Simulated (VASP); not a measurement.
# HfSiO4 (Hafnon) under several levels and settings, part 4 of 4

How do the results for HfSiO4 (Hafnon) move with the method? The start is a cell from a database of measured crystal structures.

VASP 6.6.1, plane waves and PAW; the level of theory is named at each step.

So far, pressure (GPa): step 2 (reference run, PBE) 5.79; step 3 (a single point (PBE + TS, atoms displaced, through ASE), PBE with TS) 3.70; step 4 (relaxing cell and atoms (PBEsol, through ASE), changed input) -0.0178.

## 5. Self-consistent run (PBE + rVV10 + U, through ASE)

This step: PBE with rVV10, DFT+U (Hf d 1 eV), spin-polarised from a ferromagnetic start; plane waves and PAW (Hf_pv, Si, O) (VASP 6.6.1).

A single point gives energy, forces and stress at these settings. LUSE_VDW switches on a nonlocal correlation term for dispersion. A Hubbard U penalises fractional filling of the localised shell, which semilocal functionals favour.

Contents of run.py:

```python
import numpy as np
from ase.calculators.vasp import Vasp
from ase.io import read
from ase.dft.bandgap import bandgap

atoms = read('HfSiO4.cif')

calc = Vasp(
    xc='pbe',
    pp='PBE',
    prec='Accurate',
    encut=520,
    ediff=1e-06,
    nelm=100,
    ismear=0,
    sigma=0.01,
    lreal=False,
    algo='Normal',
    luse_vdw=True,
    bparam=10.0,
    cparam=0.0093,
    lasph=True,
    nbands=56,
    ispin=2,
    ldau=True,
    ldautype=4,
    ldaul=[2, -1, -1],
    ldauu=[1.0, 0.0, 0.0],
    ldauj=[0.9, 0.0, 0.0],
    ldauprint=1,
    lmaxmix=4,
    lorbit=11,
    lwave=False,
    lcharg=False,
    kpar=4,
    isif=2,
    pp_version='64',
    setups={'Hf': '_pv', 'Si': '', 'O': ''},
    kpts=(5, 5, 5),
    gamma=True,
    txt='vasp.out',
    custom={'IVDW_NL': '2'},
    magmom=[0.5, 0.5, 0.0, 0.0, 0.0, 0.0, 0.0, 0.0, 0.0, 0.0, 0.0, 0.0],
)
atoms.calc = calc

print("energy (eV):", round(atoms.get_potential_energy(), 6))
print("Fermi level (eV):", round(calc.get_fermi_level(), 4))
print("forces (eV/A):")
print(np.round(atoms.get_forces(), 4))
print("stress (GPa, Voigt, tension positive):", np.round(atoms.get_stress() * 160.21766, 3))
print("magnetic moment (muB):", round(atoms.get_magnetic_moment(), 3))
gap, p1, p2 = bandgap(calc, direct=False)
print("gap on the mesh (eV):", round(gap, 4))
```

Contents of HfSiO4.cif:

```cif
data_HfSiO4
_cell_length_a 5.52166793
_cell_length_b 5.52166793
_cell_length_c 5.52166793
_cell_angle_alpha 106.95259047
_cell_angle_beta 106.95259047
_cell_angle_gamma 114.63520477
_space_group_name_H-M_alt 'P1'
_space_group_name_Hall 'P 1'
_space_group_IT_number 1
loop_
_space_group_symop_operation_xyz
'x,y,z'
loop_
_atom_site_label
_atom_site_type_symbol
_atom_site_symmetry_multiplicity
_atom_site_Wyckoff_symbol
_atom_site_fract_x
_atom_site_fract_y
_atom_site_fract_z
_atom_site_occupancy
Hf1 Hf 1 a 0.0000000000 0.0000000000 0.0000000000 1
Hf2 Hf 1 a 0.7500000000 0.2500000000 0.5000000000 1
Si1 Si 1 a 0.5000000000 0.5000000000 0.0000000000 1
Si2 Si 1 a 0.2500000000 0.7500000000 0.5000000000 1
O1 O 1 a 0.6802000000 0.4957000000 0.8155000000 1
O2 O 1 a 0.2457000000 0.9302000000 0.3155000000 1
O3 O 1 a 0.6802000000 0.8647000000 0.1845000000 1
O4 O 1 a 0.6147000000 0.9302000000 0.6845000000 1
O5 O 1 a 0.0698000000 0.3853000000 0.3155000000 1
O6 O 1 a 0.5043000000 0.3198000000 0.1845000000 1
O7 O 1 a 0.0698000000 0.7543000000 0.6845000000 1
O8 O 1 a 0.1353000000 0.3198000000 0.8155000000 1
```

The projector-augmented-wave data sets are Hf_pv, Si and O (PBE family, release 64).

Started as:

```
> export ASE_VASP_COMMAND="mpirun -np 4 vasp_std"
> python run.py
```

Numbers of over 12 decimals in the logs are rounded to 6 here.

The log of the run:

```text
energy (eV): -106.085814
Fermi level (eV): 3.4218
forces (eV/A):
[[ 0.     -0.     -0.    ]
 [ 0.     -0.      0.    ]
 [ 0.     -0.     -0.    ]
 [ 0.     -0.     -0.    ]
 [ 0.4576  0.1299 -0.315 ]
 [-0.0727  0.4701 -0.315 ]
 [-0.0727  0.4701  0.315 ]
 [ 0.4576  0.1299  0.315 ]
 [ 0.0727 -0.4701 -0.315 ]
 [ 0.0727 -0.4701  0.315 ]
 [-0.4576 -0.1299  0.315 ]
 [-0.4576 -0.1299 -0.315 ]]
stress (GPa, Voigt, tension positive): [-4.416 -5.055 -3.969  0.     0.    -0.697]
magnetic moment (muB): 0.0
gap on the mesh (eV): 5.4044
```

The job ended after 4.1 min (4 MPI ranks of AMD EPYC 7R43, shared host; peak memory 2.7 GiB; 16 min of CPU time).

The INCAR that ASE wrote:

```
ENCUT = 520.000000
SIGMA = 0.010000
BPARAM = 10.000000
CPARAM = 0.009300
EDIFF = 1.00e-06
ALGO = Normal
GGA = PE
PREC = Accurate
ISIF = 2
ISMEAR = 0
ISPIN = 2
KPAR = 4
LDAUPRINT = 1
LDAUTYPE = 4
LMAXMIX = 4
LORBIT = 11
NBANDS = 56
NELM = 100
LDAUL = 2 -1 -1
MAGMOM = 2*0.5000 10*0.0000
LDAUU = 1.0 0.0 0.0
LDAUJ = 0.9 0.0 0.0
LASPH = .TRUE.
LCHARG = .FALSE.
LDAU = .TRUE.
LUSE_VDW = .TRUE.
LWAVE = .FALSE.
LREAL = .FALSE.
IVDW_NL = 2  # <Custom ASE key>
```

ASE turned this into the KPOINTS:

```
KPOINTS created by Atomic Simulation Environment
0
Gamma
5 5 5
0 0 0
```

VASP's own log, vasp.out:

```text
[banner, memory and clock lines left out]
running    4 mpi-ranks, on    1 nodes
 distrk:  each k-point on    1 cores,    4 groups
 distr:  one band on    1 cores,    1 groups

 POSCAR found type information on POSCAR HfSiO
 POSCAR found :  3 types and      12 ions
|                                                                             |
|               ----> ADVICE to this user running VASP <----                  |
|                                                                             |
|     You have switched on vdW-DFT.                                           |
|     This routine was written and supplied by Jiri Klimes. We recommend      |
|     that you carefully read and cite the following publications:            |
|       J. Klimes, D.R. Bowler, A. Michelides                                 |
|          J. Phys.: Cond Matt. 22 022201 (2010)                              |
|       J. Klimes, D.R. Bowler, A. Michelides                                 |
|          Phys. Rev. B. 83, 195131 (2011)                                    |
|     and references therein.                                                 |
|                                                                             |

 LDA part: xc-table for (Slater+PW92), standard interpolation
 POSCAR, INCAR and KPOINTS ok, starting setup
 FFT: planning ... GRIDC
 FFT: planning ... GRID_SOFT
 FFT: planning ... GRID
 WAVECAR not read
 entering main loop
       N       E                     dE             d eps       ncg     rms          rms(c)
Total rVV10 correction in eV:      2.0535614    81.2732053
Total rVV10 correction in eV:      2.0535614    81.2732053
Total rVV10 correction in eV:      2.0535614    81.2732053
Total rVV10 correction in eV:      2.0535614    81.2732053
DAV:   1     0.430236170070E+03    0.43024E+03   -0.41315E+04  4032   0.132E+03
DAV:   2    -0.958184164832E+02   -0.52605E+03   -0.50746E+03  4920   0.337E+02
DAV:   3    -0.122661682051E+03   -0.26843E+02   -0.26701E+02  4984   0.713E+01
DAV:   4    -0.122936308329E+03   -0.27463E+00   -0.27436E+00  5088   0.798E+00
DAV:   5    -0.122939630727E+03   -0.33224E-02   -0.33220E-02  4920   0.812E-01    0.726E+01
Total rVV10 correction in eV:      2.2727969    81.2732053
Total rVV10 correction in eV:      2.2727969    81.2732053
Total rVV10 correction in eV:      2.2727969    81.2732053
Total rVV10 correction in eV:      2.2727969    81.2732053
DAV:   6    -0.106220331480E+03    0.16719E+02   -0.52533E+01  4392   0.331E+01    0.580E+01
Total rVV10 correction in eV:      2.3088959    81.2732054
Total rVV10 correction in eV:      2.3088959    81.2732054
Total rVV10 correction in eV:      2.3088959    81.2732054
Total rVV10 correction in eV:      2.3088959    81.2732054
DAV:   7    -0.106125826047E+03    0.94505E-01   -0.28651E+00  5096   0.727E+00    0.406E+01
Total rVV10 correction in eV:      2.3981906    81.2732054
Total rVV10 correction in eV:      2.3981906    81.2732054
Total rVV10 correction in eV:      2.3981906    81.2732054
Total rVV10 correction in eV:      2.3981906    81.2732054
DAV:   8    -0.106138023968E+03   -0.12198E-01   -0.58430E-01  4608   0.420E+00    0.125E+01
Total rVV10 correction in eV:      2.3796098    81.2732054
Total rVV10 correction in eV:      2.3796098    81.2732054
Total rVV10 correction in eV:      2.3796098    81.2732054
Total rVV10 correction in eV:      2.3796098    81.2732054
DAV:   9    -0.106084947667E+03    0.53076E-01   -0.20052E-01  4648   0.218E+00    0.289E+00
Total rVV10 correction in eV:      2.3824407    81.2732054
Total rVV10 correction in eV:      2.3824407    81.2732054
Total rVV10 correction in eV:      2.3824407    81.2732054
Total rVV10 correction in eV:      2.3824407    81.2732054
DAV:  10    -0.106085648459E+03   -0.70079E-03   -0.72830E-03  4920   0.388E-01    0.127E+00
Total rVV10 correction in eV:      2.3846233    81.2732054
Total rVV10 correction in eV:      2.3846233    81.2732054
Total rVV10 correction in eV:      2.3846233    81.2732054
Total rVV10 correction in eV:      2.3846233    81.2732054
DAV:  11    -0.106085745605E+03   -0.97145E-04   -0.11229E-03  4808   0.166E-01    0.205E-01
Total rVV10 correction in eV:      2.3851988    81.2732054
Total rVV10 correction in eV:      2.3851988    81.2732054
Total rVV10 correction in eV:      2.3851988    81.2732054
Total rVV10 correction in eV:      2.3851988    81.2732054
DAV:  12    -0.106085765634E+03   -0.20030E-04   -0.10711E-04  4760   0.475E-02    0.192E-01
Total rVV10 correction in eV:      2.3859753    81.2732054
Total rVV10 correction in eV:      2.3859753    81.2732054
Total rVV10 correction in eV:      2.3859753    81.2732054
Total rVV10 correction in eV:      2.3859753    81.2732054
DAV:  13    -0.106085801416E+03   -0.35782E-04   -0.37195E-05  5048   0.275E-02    0.152E-01
Total rVV10 correction in eV:      2.3865689    81.2732054
Total rVV10 correction in eV:      2.3865689    81.2732054
Total rVV10 correction in eV:      2.3865689    81.2732054
Total rVV10 correction in eV:      2.3865689    81.2732054
DAV:  14    -0.106085812743E+03   -0.11326E-04   -0.17690E-05  4528   0.218E-02    0.114E-02
Total rVV10 correction in eV:      2.3868143    81.2732054
Total rVV10 correction in eV:      2.3868143    81.2732054
Total rVV10 correction in eV:      2.3868143    81.2732054
Total rVV10 correction in eV:      2.3868143    81.2732054
DAV:  15    -0.106085814494E+03   -0.17513E-05   -0.16092E-06  3832   0.645E-03    0.310E-02
Total rVV10 correction in eV:      2.3868484    81.2732054
Total rVV10 correction in eV:      2.3868484    81.2732054
Total rVV10 correction in eV:      2.3868484    81.2732054
Total rVV10 correction in eV:      2.3868484    81.2732054
DAV:  16    -0.106085814043E+03    0.45116E-06   -0.32722E-07  2528   0.307E-03
Total rVV10 correction in eV:      2.3868849    81.2732054
Total rVV10 correction in eV:      2.3868849    81.2732054
Total rVV10 correction in eV:      2.3868849    81.2732054
Total rVV10 correction in eV:      2.3868849    81.2732054
Total rVV10 correction in eV:      2.3868689    81.2732054
Total rVV10 correction in eV:      2.3868689    81.2732054
Total rVV10 correction in eV:      2.3868689    81.2732054
Total rVV10 correction in eV:      2.3868689    81.2732054
   1 F= -.10608581E+03 E0= -.10608581E+03  d E =-.425927E-70  mag=    -0.0000
```

From OUTCAR (step 5):

```text
   k-points           NKPTS =     18   k-points in BZ     NKDIM =     18   number of bands    NBANDS=     56

   NELECT =      76.0000    total number of electrons

atom =   1  type =  1  l = 2

 onsite density matrix

spin component  1

  0.1350 -0.0000 -0.0270 -0.0000 -0.0010
 -0.0000  0.1527 -0.0000 -0.0309  0.0000
 -0.0270 -0.0000  0.1012 -0.0000  0.0124
 -0.0000 -0.0309 -0.0000  0.1810 -0.0000
 -0.0010  0.0000  0.0124 -0.0000  0.1333

spin component  2

 occupancies and eigenvectors

  o =  0.0840  v = -0.4545 -0.0000 -0.8660 -0.0000  0.2084  0.0000  0.0000  0.0000  0.0000  0.0000      0.0000  0.0000  0.0000  0.0000  0.0000  0.0000  0.0000  0.0000  0.0000  0.0000
  o =  0.0840  v =  0.0000  0.0000  0.0000  0.0000  0.0000 -0.4545 -0.0000 -0.8660 -0.0000  0.2084      0.0000  0.0000  0.0000  0.0000  0.0000  0.0000  0.0000  0.0000  0.0000  0.0000
  o =  0.1329  v = -0.0000 -0.8417  0.0000 -0.5400 -0.0000  0.0000  0.0000  0.0000  0.0000  0.0000      0.0000  0.0000  0.0000  0.0000  0.0000  0.0000  0.0000  0.0000  0.0000  0.0000
  o =  0.1329  v =  0.4168 -0.0000 -0.0000 -0.0000  0.9090  0.0000  0.0000  0.0000  0.0000  0.0000      0.0000  0.0000  0.0000  0.0000  0.0000  0.0000  0.0000  0.0000  0.0000  0.0000
  o =  0.1329  v =  0.0000  0.0000  0.0000  0.0000  0.0000 -0.0000 -0.8417  0.0000 -0.5400 -0.0000      0.0000  0.0000  0.0000  0.0000  0.0000  0.0000  0.0000  0.0000  0.0000  0.0000
  o =  0.1329  v =  0.0000  0.0000  0.0000  0.0000  0.0000  0.4168 -0.0000 -0.0000 -0.0000  0.9090      0.0000  0.0000  0.0000  0.0000  0.0000  0.0000  0.0000  0.0000  0.0000  0.0000
  o =  0.1526  v =  0.7872 -0.0000 -0.5000 -0.0000 -0.3610  0.0000  0.0000  0.0000  0.0000  0.0000      0.0000  0.0000  0.0000  0.0000  0.0000  0.0000  0.0000  0.0000  0.0000  0.0000
  o =  0.1526  v =  0.0000  0.0000  0.0000  0.0000  0.0000  0.7872 -0.0000 -0.5000 -0.0000 -0.3610      0.0000  0.0000  0.0000  0.0000  0.0000  0.0000  0.0000  0.0000  0.0000  0.0000
  o =  0.2008  v = -0.0000 -0.5400 -0.0000  0.8417 -0.0000  0.0000  0.0000  0.0000  0.0000  0.0000      0.0000  0.0000  0.0000  0.0000  0.0000  0.0000  0.0000  0.0000  0.0000  0.0000
  o =  0.2009  v =  0.0000  0.0000  0.0000  0.0000  0.0000 -0.0000 -0.5400 -0.0000  0.8417 -0.0000      0.0000  0.0000  0.0000  0.0000  0.0000  0.0000  0.0000  0.0000  0.0000  0.0000

atom =   2  type =  1  l = 2

 onsite density matrix

spin component  1

spin component  2

 occupancies and eigenvectors

  o =  0.0840  v = -0.4545 -0.0000 -0.8660 -0.0000  0.2084  0.0000  0.0000  0.0000  0.0000  0.0000      0.0000  0.0000  0.0000  0.0000  0.0000  0.0000  0.0000  0.0000  0.0000  0.0000
  o =  0.0840  v =  0.0000  0.0000  0.0000  0.0000  0.0000 -0.4545 -0.0000 -0.8660 -0.0000  0.2084      0.0000  0.0000  0.0000  0.0000  0.0000  0.0000  0.0000  0.0000  0.0000  0.0000
  o =  0.1329  v =  0.0000 -0.8417  0.0000 -0.5400  0.0000  0.0000  0.0000  0.0000  0.0000  0.0000      0.0000  0.0000  0.0000  0.0000  0.0000  0.0000  0.0000  0.0000  0.0000  0.0000
  o =  0.1329  v =  0.4168  0.0000 -0.0000  0.0000  0.9090  0.0000  0.0000  0.0000  0.0000  0.0000      0.0000  0.0000  0.0000  0.0000  0.0000  0.0000  0.0000  0.0000  0.0000  0.0000
  o =  0.1329  v =  0.0000  0.0000  0.0000  0.0000  0.0000  0.0000 -0.8417  0.0000 -0.5400  0.0000      0.0000  0.0000  0.0000  0.0000  0.0000  0.0000  0.0000  0.0000  0.0000  0.0000
  o =  0.1329  v =  0.0000  0.0000  0.0000  0.0000  0.0000  0.4168  0.0000 -0.0000  0.0000  0.9090      0.0000  0.0000  0.0000  0.0000  0.0000  0.0000  0.0000  0.0000  0.0000  0.0000
  o =  0.1526  v =  0.7872 -0.0000 -0.5000 -0.0000 -0.3610  0.0000  0.0000  0.0000  0.0000  0.0000      0.0000  0.0000  0.0000  0.0000  0.0000  0.0000  0.0000  0.0000  0.0000  0.0000
  o =  0.1526  v =  0.0000  0.0000  0.0000  0.0000  0.0000  0.7872 -0.0000 -0.5000 -0.0000 -0.3610      0.0000  0.0000  0.0000  0.0000  0.0000  0.0000  0.0000  0.0000  0.0000  0.0000
  o =  0.2008  v = -0.0000 -0.5400 -0.0000  0.8417 -0.0000  0.0000  0.0000  0.0000  0.0000  0.0000      0.0000  0.0000  0.0000  0.0000  0.0000  0.0000  0.0000  0.0000  0.0000  0.0000
  o =  0.2009  v =  0.0000  0.0000  0.0000  0.0000  0.0000 -0.0000 -0.5400 -0.0000  0.8417 -0.0000      0.0000  0.0000  0.0000  0.0000  0.0000  0.0000  0.0000  0.0000  0.0000  0.0000

 E-fermi :   3.4218

 spin component 1
 k-point     1 :       0.0000    0.0000    0.0000
  band No.  band energies     occupation
    ...
     34       2.6073      1.00000
     35       2.7101      1.00000
     36       2.7101      1.00000
     37       2.7389      1.00000
     38       3.2985      1.00000
     39       9.0995      0.00000
     40       9.3659      0.00000
     41       9.4446      0.00000
     42       9.5444      0.00000
     43       9.5444      0.00000
    ...

 k-point     2 :       0.2000    0.0000   -0.0000
  band No.  band energies     occupation
    ...
     34       2.3905      1.00000
     35       2.6304      1.00000
     36       2.7332      1.00000
     37       2.8862      1.00000
     38       3.2198      1.00000
     39       9.0241      0.00000
     40       9.2649      0.00000
     41       9.5009      0.00000
     42       9.7237      0.00000
     43      10.0750      0.00000
    ...

  Total        3.5500791      4.0636795      3.1908142      0.5599910     -0.0000000     -0.0000000
  in kB       44.1609127     50.5498020     39.6918669      6.9659608     -0.0000000     -0.0000000
  external PRESSURE =      44.8008606 kB  Pullay stress =       0.0000000 kB

 POSITION                                       TOTAL-FORCE (eV/Angst)
 -----------------------------------------------------------------------------------
      0.00000      0.00000      0.00000         0.000000     -0.000000     -0.000000
      2.76083     -0.00000      2.32373         0.000000     -0.000000      0.000000
      1.61001      2.50954      0.00000         0.000000     -0.000000     -0.000000
     -1.15082      2.50954      2.32373         0.000000     -0.000000     -0.000000
      1.30195      0.44143      3.79000         0.457573      0.129899     -0.314985
     -1.29228      3.87699      1.46627        -0.072659      0.470071     -0.314985
      1.46856      3.87699      0.85746        -0.072659      0.470071      0.314985
      0.15112      2.95097      3.18119         0.457573      0.129899      0.314985
     -1.00937      1.14209      1.46627         0.072659     -0.470071     -0.314985
      1.75146      1.14209      0.85746         0.072659     -0.470071      0.314985
     -2.45277      2.06811      3.18119        -0.457573     -0.129899      0.314985
     -1.30195     -0.44143      3.79000        -0.457573     -0.129899     -0.314985
 -----------------------------------------------------------------------------------
    total drift:                                0.000000      0.000000     -0.000000

  FREE ENERGIE OF THE ION-ELECTRON SYSTEM (eV)
  ---------------------------------------------------
  free  energy   TOTEN  =      -106.0858140427 eV

  energy  without entropy=     -106.0858140427  energy(sigma->0) =     -106.08581404

 magnetization (x)
# of ion       s       p       d       tot
------------------------------------------
    1       -0.000   0.000  -0.000  -0.000
    2       -0.000   0.000  -0.000  -0.000
    3        0.000   0.000   0.000   0.000
    4        0.000   0.000   0.000   0.000
    5        0.000   0.000   0.000   0.000
    6        0.000   0.000   0.000   0.000
    7        0.000   0.000   0.000   0.000
    8        0.000   0.000   0.000   0.000
    9        0.000   0.000   0.000   0.000
   10        0.000   0.000   0.000   0.000
   11        0.000   0.000   0.000   0.000
   12        0.000   0.000   0.000   0.000
--------------------------------------------------
tot          0.000   0.000  -0.000  -0.000

[... 4 parts as in an earlier step ...]

[... 13 further parts left out ...]
```

At this level the cell is under a pressure of 4.5 GPa, so at these settings it is away from equilibrium.

Numbers from this step:

```
bands                          : 56
free energy (TOTEN)            : -106.0858 eV
Fermi energy                   : 3.422 eV
pressure                       : 4.480 GPa
gap on the k-mesh              : 5.404 eV
least direct gap on the k-mesh : 5.790 eV
```

Force by atom:

```csv
atom,x (eV/Å),y (eV/Å),z (eV/Å),size
Hf1,0.000,0.000,0.000,0.000
Hf2,0.000,0.000,0.000,0.000
Si3,0.000,0.000,0.000,0.000
Si4,0.000,0.000,0.000,0.000
O5,0.458,0.130,-0.315,0.570
O6,-0.073,0.470,-0.315,0.570
O7,-0.073,0.470,0.315,0.570
O8,0.458,0.130,0.315,0.570
O9,0.073,-0.470,-0.315,0.570
O10,0.073,-0.470,0.315,0.570
O11,-0.458,-0.130,0.315,0.570
O12,-0.458,-0.130,-0.315,0.570
```

The pressure is 4.48 GPa and the largest force 0.570 eV/Å, so the cell is not at a minimum at these settings.

## 6. Outcome

```json
{"pressure (PBE, 6×6×6 mesh)": "5.79 GPa (xx, yy, zz: 5.41, 5.41, 6.56)", "gap on the k-mesh (PBE, 6×6×6 mesh)": "5.41 eV", "pressure (PBE + TS, 5×5×5 mesh, atoms displaced, ferromagnetic start)": "3.70 GPa (xx, yy, zz: 2.88, 4.45, 3.77)", "gap on the k-mesh (PBE + TS, 5×5×5 mesh, atoms displaced, ferromagnetic start)": "5.37 eV", "moment of the cell (PBE + TS, 5×5×5 mesh, atoms displaced, ferromagnetic start)": "0 μB", "pressure (PBE + rVV10 + U, 5×5×5 mesh, ferromagnetic start)": "4.48 GPa (xx, yy, zz: 4.42, 5.05, 3.97)", "gap on the k-mesh (PBE + rVV10 + U, 5×5×5 mesh, ferromagnetic start)": "5.40 eV", "moment of the cell (PBE + rVV10 + U, 5×5×5 mesh, ferromagnetic start)": "0 μB"}
```

What this shows: Total energies from different functionals or data sets have different zeros and can't be compared. Gaps read on different meshes can't be compared where a mesh misses the band edge. Relaxing cell and atoms (PBEsol, through ASE), changed input: The cell shrank by 0.3 % in volume. From the first step to the last the energy fell by 0.047 eV, and the largest move was 0.017 Å (O12 and 7 other atoms alike). Spin-orbit coupling is left out, and with elements this heavy it would split and shift bands near the edges, and it can change the kind of a small gap. No search among competing phases was made, and a listed structure need not be the one stable at ambient conditions. All values are for a static lattice at zero temperature.

[Lines on the potential files, build, host, timing and source positions are cut from VASP's logs without a mark.]

[Logs are printed without paths, hosts, clocks, repeated set-up lines and the standing remarks that a program may print on its own settings, such as how far it seeks lower states.]

[Hosts, paths, dates, database ids (printed as entryN), source tags and the programs' standing remarks are cut or masked in the printed files.]

[A measured line is paired with the nearest computed mode of its activity, which favours agreement.]

[In band tables of VASP the shares of atoms and orbitals are scaled to a sum of 1 inside the atoms' spheres.]
